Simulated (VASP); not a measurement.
# LaPb3 under strain, part 2 of 4

How does the pressure of LaPb3 answer to a change of volume? The bands are shown for each cell. All runs use r2SCAN. Left out of this account: 1 further run (fields: a reference on another mesh). The start is a cell from a database of measured crystal structures.

VASP 6.6.1; r2SCAN; plane waves and PAW (La, Pb_d).

Still holding for the runs below: This run has no spin polarisation. Its electron count is odd, so without a moment it is a metal by construction. The k-mesh is coarse for a metal. Spin-orbit coupling is off here; with elements this heavy it splits and shifts levels by tenths of an eV or more.

So far, pressure (GPa): step 2 (bands, cell as listed) 1.41.

### Step 3. Bands, volume times 1.04

The cell is expanded evenly, with fractional positions held.

Input file INCAR:

```
SYSTEM = LaPb3
PREC = Accurate
ENCUT = 400
EDIFF = 1E-06
NELM = 100
ISMEAR = -1
SIGMA = 0.05
LREAL = .FALSE.
ALGO = Normal
METAGGA = R2SCAN
LASPH = .TRUE.
NBANDS = 40
LORBIT = 11
LWAVE = .FALSE.
LCHARG = .FALSE.
KPAR = 4
```

Input file POSCAR:

```
LaPb3
1.0
    4.9705600351      0.0000000000      0.0000000000
    0.0000000000      4.9705600351      0.0000000000
    0.0000000000      0.0000000000      4.9705600351
La Pb
1 3
Direct
    0.0000000000      0.0000000000      0.0000000000
    0.0000000000      0.5000000000      0.5000000000
    0.5000000000      0.0000000000      0.5000000000
    0.5000000000      0.5000000000      0.0000000000
```

Input file KPOINTS:

```
Automatic mesh
0
Gamma
6 6 6
0 0 0
```

Input file KPOINTS_OPT:

```
Line mode
16
Line-mode
Reciprocal
  0.00000000   0.00000000   0.00000000 GAMMA
  0.00000000   0.50000000   0.00000000 X

  0.00000000   0.50000000   0.00000000 X
  0.50000000   0.50000000   0.00000000 M

  0.50000000   0.50000000   0.00000000 M
  0.00000000   0.00000000   0.00000000 GAMMA

  0.00000000   0.00000000   0.00000000 GAMMA
  0.50000000   0.50000000   0.50000000 R

  0.50000000   0.50000000   0.50000000 R
  0.00000000   0.50000000   0.00000000 X

  0.50000000   0.50000000   0.00000000 M
  0.50000000   0.50000000   0.50000000 R
```

PAW data sets: La and Pb_d (PBE family, release 64).

Command:

```sh
> mpirun -np 4 vasp_std
```

Log:

```text
[banner, memory and clock lines left out]
running    4 mpi-ranks, on    1 nodes
 distrk:  each k-point on    1 cores,    4 groups
 distr:  one band on    1 cores,    1 groups

 POSCAR found type information on POSCAR LaPb
 POSCAR found :  2 types and       4 ions
 [... a notice as in an earlier step ...]

 LDA part: xc-table for (None), standard interpolation
 POSCAR, INCAR and KPOINTS ok, starting setup
 FFT: planning ... GRIDC
 FFT: planning ... GRID_SOFT
 FFT: planning ... GRID
 WAVECAR not read
 entering main loop
       N       E                     dE             d eps       ncg     rms          rms(c)
DAV:   1     0.420622528113E+03    0.42062E+03   -0.19741E+04  1624   0.155E+03
DAV:   2    -0.127872799401E+03   -0.54850E+03   -0.51746E+03  1616   0.380E+02
DAV:   3    -0.209659217961E+03   -0.81786E+02   -0.79949E+02  2024   0.188E+02
DAV:   4    -0.214295360845E+03   -0.46361E+01   -0.46015E+01  2592   0.496E+01
DAV:   5    -0.214514611290E+03   -0.21925E+00   -0.21901E+00  2784   0.874E+00    0.373E+00
DAV:   6    -0.200759080603E+03    0.13756E+02   -0.63459E+00  2376   0.293E+01    0.202E+00
DAV:   7    -0.200780498994E+03   -0.21418E-01   -0.32966E-01  2616   0.520E+00    0.144E+00
DAV:   8    -0.200809770075E+03   -0.29271E-01   -0.27993E-01  2528   0.616E+00    0.480E-01
DAV:   9    -0.200802706528E+03    0.70635E-02   -0.45087E-02  2512   0.235E+00    0.271E-01
DAV:  10    -0.200800188065E+03    0.25185E-02   -0.15541E-02  2432   0.147E+00    0.782E-02
DAV:  11    -0.200800348203E+03   -0.16014E-03   -0.18655E-03  2536   0.344E-01    0.362E-02
DAV:  12    -0.200800457656E+03   -0.10945E-03   -0.43853E-04  2568   0.179E-01    0.210E-02
DAV:  13    -0.200800466337E+03   -0.86810E-05   -0.98691E-05  2936   0.768E-02    0.102E-02
DAV:  14    -0.200800464000E+03    0.23372E-05   -0.17984E-05  2704   0.350E-02    0.409E-03
DAV:  15    -0.200800462946E+03    0.10542E-05   -0.53757E-06  2064   0.290E-02    0.122E-03
DAV:  16    -0.200800463575E+03   -0.62960E-06   -0.11194E-06  1408   0.738E-03
   1 F= -.20080046E+03 E0= -.20079065E+03  d E =-.196302E-01
 Start KPOINTS_OPT (optional k-point list driver)
k-point batch [1-20\96]
       N       E                     dE             ncg
DAV:   1     0.572366806526E+04   -0.42242E+04     1640
DAV:   2    -0.528790284515E+04   -0.11012E+05     1616
DAV:   3    -0.689702839142E+04   -0.16091E+04     1936
DAV:   4    -0.698379973506E+04   -0.86771E+02     2448
DAV:   5    -0.698903888812E+04   -0.52392E+01     2800
DAV:   6    -0.698921402026E+04   -0.17513E+00     2504
DAV:   7    -0.698922459017E+04   -0.10570E-01     2712
DAV:   8    -0.698922523144E+04   -0.64127E-03     2600
DAV:   9    -0.698922526292E+04   -0.31484E-04     2456
DAV:  10    -0.698922526415E+04   -0.12275E-05     1512
DAV:  11    -0.698922526438E+04   -0.22527E-06     1056
[...]
k-point batch [81-96\96]
       N       E                     dE             ncg
DAV:   1     0.796408537468E+04   -0.16794E+05     1296
DAV:   2    -0.824877859666E+03   -0.87890E+04     1352
DAV:   3    -0.209279468843E+04   -0.12679E+04     1552
DAV:   4    -0.215790184067E+04   -0.65107E+02     2000
DAV:   5    -0.216109632328E+04   -0.31945E+01     2112
DAV:   6    -0.216121481289E+04   -0.11849E+00     2064
DAV:   7    -0.216122250718E+04   -0.76943E-02     2112
DAV:   8    -0.216122293890E+04   -0.43171E-03     1968
DAV:   9    -0.216122296382E+04   -0.24919E-04     1864
DAV:  10    -0.216122296545E+04   -0.16293E-05     1136
DAV:  11    -0.216122296562E+04   -0.17387E-06      984
```

The job ended after 69 s (4 MPI ranks of Intel Xeon 6975P-C (Granite Rapids), shared host; peak memory 0.99 GiB).

OUTCAR, selected parts (step 3):

```text
  LATTYP: Found a simple cubic cell.
 ALAT       =     4.9705600351

The static configuration has the point symmetry O_h .

 Found     20 irreducible k-points:

   ENCUT  =  400.0 eV  29.40 Ry    5.42 a.u.   8.11  8.11  8.11*2*pi/ulx,y,z

   NELECT =      53.0000    total number of electrons

 E-fermi :   7.9422

 k-point     1 :       0.0000    0.0000    0.0000
  band No.  band energies     occupation
    ...
     21       0.7328      2.00000
     22       0.7328      2.00000
     23       5.3988      2.00000
     24       5.3988      2.00000
     25       5.3988      2.00000
     26       8.7671      0.00000
     27       8.7671      0.00000
     28       8.7671      0.00000
     29       9.6007      0.00000
     30       9.6007      0.00000
    ...

 k-point     2 :       0.1667    0.0000    0.0000
  band No.  band energies     occupation
    ...
     22       0.7926      2.00000
     23       5.4328      2.00000
     24       5.4328      2.00000
     25       5.8146      2.00000
     26       7.7118      1.98026
     27       8.3111      0.00125
     28       8.3111      0.00125
     29       9.7072      0.00000
     30       9.7111      0.00000
     31       9.8414      0.00000
    ...

  Total       -0.5419151     -0.5419151     -0.5419151     -0.0000000     -0.0000000      0.0000000
  in kB       -7.0701046     -7.0701046     -7.0701046     -0.0000000     -0.0000000      0.0000000
  external PRESSURE =      -7.0701046 kB  Pullay stress =       0.0000000 kB

  energy-cutoff  :      400.00
  volume of cell :      122.80
      direct lattice vectors                 reciprocal lattice vectors
     4.970560035  0.000000000  0.000000000     0.201184573  0.000000000  0.000000000
     0.000000000  4.970560035  0.000000000     0.000000000  0.201184573  0.000000000
     0.000000000  0.000000000  4.970560035     0.000000000  0.000000000  0.201184573

 POSITION                                       TOTAL-FORCE (eV/Angst)
 -----------------------------------------------------------------------------------
      0.00000      0.00000      0.00000         0.000000      0.000000      0.000000
      0.00000      2.48528      2.48528         0.000000      0.000000      0.000000
      2.48528      0.00000      2.48528         0.000000      0.000000      0.000000
      2.48528      2.48528      0.00000         0.000000      0.000000      0.000000
 -----------------------------------------------------------------------------------
    total drift:                               -0.000000     -0.000000     -0.000000

  FREE ENERGIE OF THE ION-ELECTRON SYSTEM (eV)
  ---------------------------------------------------
  free  energy   TOTEN  =      -200.8004635755 eV

  energy  without entropy=     -200.7808333728  energy(sigma->0) =     -200.79064847

 total charge
# of ion       s       p       d       f       tot
--------------------------------------------------
    1        1.984   5.650   0.706   0.127   8.467
    2        1.326   0.901   9.787   0.000  12.015
    3        1.326   0.901   9.787   0.000  12.015
    4        1.326   0.901   9.787   0.000  12.015
--------------------------------------------------
tot          5.964   8.352  30.068   0.127  44.511

[... 4 parts as in an earlier step ...]

[... 6 further parts left out ...]
```

This step gave:

- free energy (TOTEN): -200.8005 eV
- energy at zero smearing: -200.7906 eV
- Fermi energy: 7.942 eV
- pressure: -0.7070 GPa

Electronic bands along the path, in eV, zero at the Fermi level; # counts the bands kept:

```
          point     #4     #5     #6     #7     #8     #9   #10   #11
              Γ  -2.54  -2.54  -2.54   0.82   0.82   0.82  1.66  1.66
0.53 of the way  -2.48  -2.48  -1.59  -0.94   0.11   0.11  1.78  1.79
              X  -2.48  -2.48  -1.72  -0.28  -0.01  -0.01  0.90  1.82
0.53 of the way  -3.10  -2.02  -1.67  -0.93  -0.54   0.63  1.19  1.56
              M  -4.05  -1.38  -1.38  -1.07   0.20   0.27  0.27  1.86
0.47 of the way  -2.73  -2.21  -1.98  -0.70  -0.10   0.50  1.25  1.68
              Γ  -2.54  -2.54  -2.54   0.82   0.82   0.82  1.66  1.66
0.53 of the way  -3.78  -2.03  -2.03  -0.86   0.30   0.30  1.48  1.84
              R  -4.38  -2.82  -2.82  -2.82   1.75   1.75  1.75  1.89
0.47 of the way  -3.22  -2.92  -2.55  -1.43   0.46   1.39  1.45  1.80
              X  -2.48  -2.48  -1.72  -0.28  -0.01  -0.01  0.90  1.82
      jump to M  -4.05  -1.38  -1.38  -1.07   0.20   0.27  0.27  1.86
0.47 of the way  -3.57  -3.08  -2.23  -2.23   1.30   1.30  1.80  1.87
              R  -4.38  -2.82  -2.82  -2.82   1.75   1.75  1.75  1.89
```

Of the projections kept (La, Pb), the largest for each band there; the rest of the weight can lie on other orbitals:

```
point       #4       #5       #6       #7       #8       #9      #10      #11
    Γ  Pb 0.91  Pb 0.91  Pb 0.91  La 0.63  La 0.63  La 0.63  La 0.75  La 0.75
    X  Pb 0.74  Pb 0.74  Pb 0.53  Pb 0.87  Pb 0.71  Pb 0.71  Pb 0.68  La 0.94
    M  Pb 0.80  Pb 0.58  Pb 0.58  Pb 1.00  Pb 0.80  Pb 0.70  Pb 0.70  La 1.00
    Γ  Pb 0.91  Pb 0.91  Pb 0.91  La 0.63  La 0.63  La 0.63  La 0.75  La 0.75
    R  Pb 0.98  Pb 0.86  Pb 0.86  Pb 0.86  La 0.96  La 0.96  La 0.96  La 1.00
    X  Pb 0.74  Pb 0.74  Pb 0.53  Pb 0.87  Pb 0.71  Pb 0.71  Pb 0.68  La 0.94
```

 The pressure is -0.71 GPa.

For the pressure, step 2 gave 1.41 GPa; this run, with cell volume +4.0 %, gives -0.707 GPa.

### Step 4. Bands, volume times 1.08

The cell is expanded evenly, with fractional positions held.

INCAR is that of step 3.

Input file POSCAR:

```
LaPb3
1.0
    5.0334851966      0.0000000000      0.0000000000
    0.0000000000      5.0334851966      0.0000000000
    0.0000000000      0.0000000000      5.0334851966
La Pb
1 3
Direct
    0.0000000000      0.0000000000      0.0000000000
    0.0000000000      0.5000000000      0.5000000000
    0.5000000000      0.0000000000      0.5000000000
    0.5000000000      0.5000000000      0.0000000000
```

KPOINTS is that of step 3.

KPOINTS_OPT is that of step 3.

Command:

```sh
> mpirun -np 4 vasp_std
```

Log:

```text
[... set-up lines as in an earlier step ...]
 entering main loop
       N       E                     dE             d eps       ncg     rms          rms(c)
DAV:   1     0.420863649832E+03    0.42086E+03   -0.19454E+04  1632   0.152E+03
DAV:   2    -0.128340297866E+03   -0.54920E+03   -0.51897E+03  1624   0.378E+02
DAV:   3    -0.209574206549E+03   -0.81234E+02   -0.79335E+02  2016   0.187E+02
DAV:   4    -0.214217893422E+03   -0.46437E+01   -0.46018E+01  2584   0.493E+01
DAV:   5    -0.214432895402E+03   -0.21500E+00   -0.21477E+00  2752   0.877E+00    0.357E+00
DAV:   6    -0.200713643129E+03    0.13719E+02   -0.62368E+00  2352   0.284E+01    0.199E+00
DAV:   7    -0.200733721897E+03   -0.20079E-01   -0.31525E-01  2672   0.518E+00    0.144E+00
DAV:   8    -0.200767138613E+03   -0.33417E-01   -0.29995E-01  2624   0.629E+00    0.519E-01
DAV:   9    -0.200758221548E+03    0.89171E-02   -0.46361E-02  2464   0.230E+00    0.284E-01
DAV:  10    -0.200755406544E+03    0.28150E-02   -0.12374E-02  2608   0.115E+00    0.107E-01
DAV:  11    -0.200755461479E+03   -0.54934E-04   -0.15422E-03  2536   0.293E-01    0.537E-02
DAV:  12    -0.200755649046E+03   -0.18757E-03   -0.44048E-04  2496   0.247E-01    0.178E-02
DAV:  13    -0.200755647165E+03    0.18814E-05   -0.58273E-05  2512   0.850E-02    0.796E-03
DAV:  14    -0.200755648397E+03   -0.12325E-05   -0.24141E-05  2288   0.487E-02    0.505E-03
DAV:  15    -0.200755647993E+03    0.40399E-06   -0.25400E-06  1744   0.171E-02
   1 F= -.20075565E+03 E0= -.20074452E+03  d E =-.222656E-01
 Start KPOINTS_OPT (optional k-point list driver)
k-point batch [1-20\96]
       N       E                     dE             ncg
DAV:   1     0.538564144293E+04   -0.45111E+04     1632
DAV:   2    -0.563255041093E+04   -0.11018E+05     1632
DAV:   3    -0.730187244530E+04   -0.16693E+04     1920
DAV:   4    -0.739609550454E+04   -0.94223E+02     2480
DAV:   5    -0.740214155128E+04   -0.60460E+01     2800
DAV:   6    -0.740232393911E+04   -0.18239E+00     2520
DAV:   7    -0.740233623375E+04   -0.12295E-01     2704
DAV:   8    -0.740233682431E+04   -0.59055E-03     2552
DAV:   9    -0.740233685772E+04   -0.33416E-04     2448
DAV:  10    -0.740233685897E+04   -0.12425E-05     1520
DAV:  11    -0.740233685918E+04   -0.21764E-06     1056
[...]
k-point batch [81-96\96]
       N       E                     dE             ncg
DAV:   1     0.781130108532E+04   -0.17322E+05     1320
DAV:   2    -0.891557276680E+03   -0.87029E+04     1304
DAV:   3    -0.218509670543E+04   -0.12935E+04     1512
DAV:   4    -0.225464709630E+04   -0.69550E+02     1952
DAV:   5    -0.225842288551E+04   -0.37758E+01     2176
DAV:   6    -0.225853276320E+04   -0.10988E+00     2000
DAV:   7    -0.225854019284E+04   -0.74296E-02     2168
DAV:   8    -0.225854051724E+04   -0.32440E-03     1936
DAV:   9    -0.225854053977E+04   -0.22526E-04     1944
DAV:  10    -0.225854054120E+04   -0.14321E-05     1176
DAV:  11    -0.225854054142E+04   -0.22218E-06      992
```

Wall time 1.9 min (4 MPI ranks); peak memory 1.1 GiB.

From OUTCAR (step 4):

```text
  LATTYP: Found a simple cubic cell.
 ALAT       =     5.0334851966

The static configuration has the point symmetry O_h .

 Found     20 irreducible k-points:

   dimension x,y,z NGX =    36 NGY =   36 NGZ =   36
   dimension x,y,z NGXF=    72 NGYF=   72 NGZF=   72

   ENCUT  =  400.0 eV  29.40 Ry    5.42 a.u.   8.21  8.21  8.21*2*pi/ulx,y,z

   NELECT =      53.0000    total number of electrons

 E-fermi :   7.5247

 k-point     1 :       0.0000    0.0000    0.0000
  band No.  band energies     occupation
    ...
     21       0.2961      2.00000
     22       0.2961      2.00000
     23       5.0763      2.00000
     24       5.0763      2.00000
     25       5.0763      2.00000
     26       8.3325      0.00000
     27       8.3325      0.00000
     28       8.3325      0.00000
     29       9.1101      0.00000
     30       9.1101      0.00000
    ...

 k-point     2 :       0.1667    0.0000    0.0000
  band No.  band energies     occupation
    ...
     22       0.3506      2.00000
     23       5.1131      2.00000
     24       5.1131      2.00000
     25       5.4553      2.00000
     26       7.3220      1.96591
     27       7.8996      0.00111
     28       7.8996      0.00111
     29       9.2051      0.00000
     30       9.2506      0.00000
     31       9.3217      0.00000
    ...

  Total       -1.9138489     -1.9138489     -1.9138489     -0.0000000      0.0000000     -0.0000000
  in kB      -24.0442833    -24.0442833    -24.0442833     -0.0000000      0.0000000     -0.0000000
  external PRESSURE =     -24.0442833 kB  Pullay stress =       0.0000000 kB

  energy-cutoff  :      400.00
  volume of cell :      127.53
      direct lattice vectors                 reciprocal lattice vectors
     5.033485197  0.000000000  0.000000000     0.198669503  0.000000000  0.000000000
     0.000000000  5.033485197  0.000000000     0.000000000  0.198669503  0.000000000
     0.000000000  0.000000000  5.033485197     0.000000000  0.000000000  0.198669503

 POSITION                                       TOTAL-FORCE (eV/Angst)
 -----------------------------------------------------------------------------------
      0.00000      0.00000      0.00000         0.000000      0.000000      0.000000
      0.00000      2.51674      2.51674         0.000000      0.000000      0.000000
      2.51674      0.00000      2.51674         0.000000      0.000000      0.000000
      2.51674      2.51674      0.00000         0.000000      0.000000      0.000000
 -----------------------------------------------------------------------------------
    total drift:                               -0.000000      0.000000     -0.000000

  FREE ENERGIE OF THE ION-ELECTRON SYSTEM (eV)
  ---------------------------------------------------
  free  energy   TOTEN  =      -200.7556479934 eV

  energy  without entropy=     -200.7333823678  energy(sigma->0) =     -200.74451518

 total charge
# of ion       s       p       d       f       tot
--------------------------------------------------
    1        1.983   5.650   0.681   0.122   8.436
    2        1.328   0.879   9.786   0.000  11.993
    3        1.328   0.879   9.786   0.000  11.993
    4        1.328   0.879   9.786   0.000  11.993
--------------------------------------------------
tot          5.967   8.288  30.039   0.122  44.416

[... 3 parts as in an earlier step ...]

[... 6 further parts left out ...]
```

This step gave:

```yaml
scf_cycles: 15
free_energy_toten: -200.7556 eV
energy_at_zero_smearing: -200.7445 eV
fermi_energy: 7.525 eV
pressure: -2.404 GPa
```

The electronic bands at the labelled points (eV, zero at the Fermi level; # counts the bands kept):

```
          point     #4     #5     #6     #7     #8     #9   #10   #11
              Γ  -2.45  -2.45  -2.45   0.81   0.81   0.81  1.59  1.59
0.47 of the way  -2.39  -2.39  -1.75  -0.67   0.19   0.19  1.70  1.74
              X  -2.37  -2.37  -1.63  -0.37  -0.02  -0.02  0.87  1.78
0.53 of the way  -3.00  -1.92  -1.64  -0.88  -0.55   0.60  1.17  1.50
              M  -3.91  -1.30  -1.30  -1.06   0.22   0.22  0.22  1.76
0.47 of the way  -2.67  -2.11  -1.89  -0.65  -0.14   0.52  1.19  1.61
              Γ  -2.45  -2.45  -2.45   0.81   0.81   0.81  1.59  1.59
0.47 of the way  -3.56  -1.69  -1.69  -0.23  -0.23  -0.12  1.32  1.74
              R  -4.17  -2.75  -2.75  -2.75   1.65   1.65  1.65  1.78
0.53 of the way  -2.96  -2.68  -2.37  -0.94  -0.07   1.18  1.24  1.68
              X  -2.37  -2.37  -1.63  -0.37  -0.02  -0.02  0.87  1.78
      jump to M  -3.91  -1.30  -1.30  -1.06   0.22   0.22  0.22  1.76
0.53 of the way  -3.34  -3.22  -2.29  -2.29   1.37   1.37  1.69  1.77
              R  -4.17  -2.75  -2.75  -2.75   1.65   1.65  1.65  1.78
```

Of the projections kept (La, Pb), the largest for each band there; the rest of the weight can lie on other orbitals:

```
point       #4       #5       #6       #7       #8       #9      #10      #11
    Γ  Pb 0.91  Pb 0.91  Pb 0.91  La 0.65  La 0.65  La 0.65  La 0.77  La 0.77
    X  Pb 0.74  Pb 0.74  Pb 0.52  Pb 0.87  Pb 0.71  Pb 0.71  Pb 0.67  La 1.00
    M  Pb 0.80  Pb 0.58  Pb 0.58  Pb 1.00  Pb 0.79  Pb 0.71  Pb 0.71  La 1.00
    Γ  Pb 0.91  Pb 0.91  Pb 0.91  La 0.65  La 0.65  La 0.65  La 0.77  La 0.77
    R  Pb 0.98  Pb 0.86  Pb 0.86  Pb 0.86  La 0.97  La 0.97  La 0.97  La 1.00
    X  Pb 0.74  Pb 0.74  Pb 0.52  Pb 0.87  Pb 0.71  Pb 0.71  Pb 0.67  La 1.00
```

 The pressure is -2.40 GPa.

For the pressure, step 2 gave 1.41 GPa; this run, with cell volume +8.0 %, gives -2.40 GPa.

[end of part 2 of 4]

[Lines on the potential files, build, host, timing and source positions are cut from VASP's logs without a mark.]

[Logs are printed without paths, hosts, clocks, repeated set-up lines and the standing remarks that a program may print on its own settings, such as how far it seeks lower states.]

[Hosts, paths, dates, database ids (printed as entryN), source tags and the programs' standing remarks are cut or masked in the printed files.]

[A measured line is paired with the nearest computed mode of its activity, which favours agreement.]

[In band tables of VASP the shares of atoms and orbitals are scaled to a sum of 1 inside the atoms' spheres.]
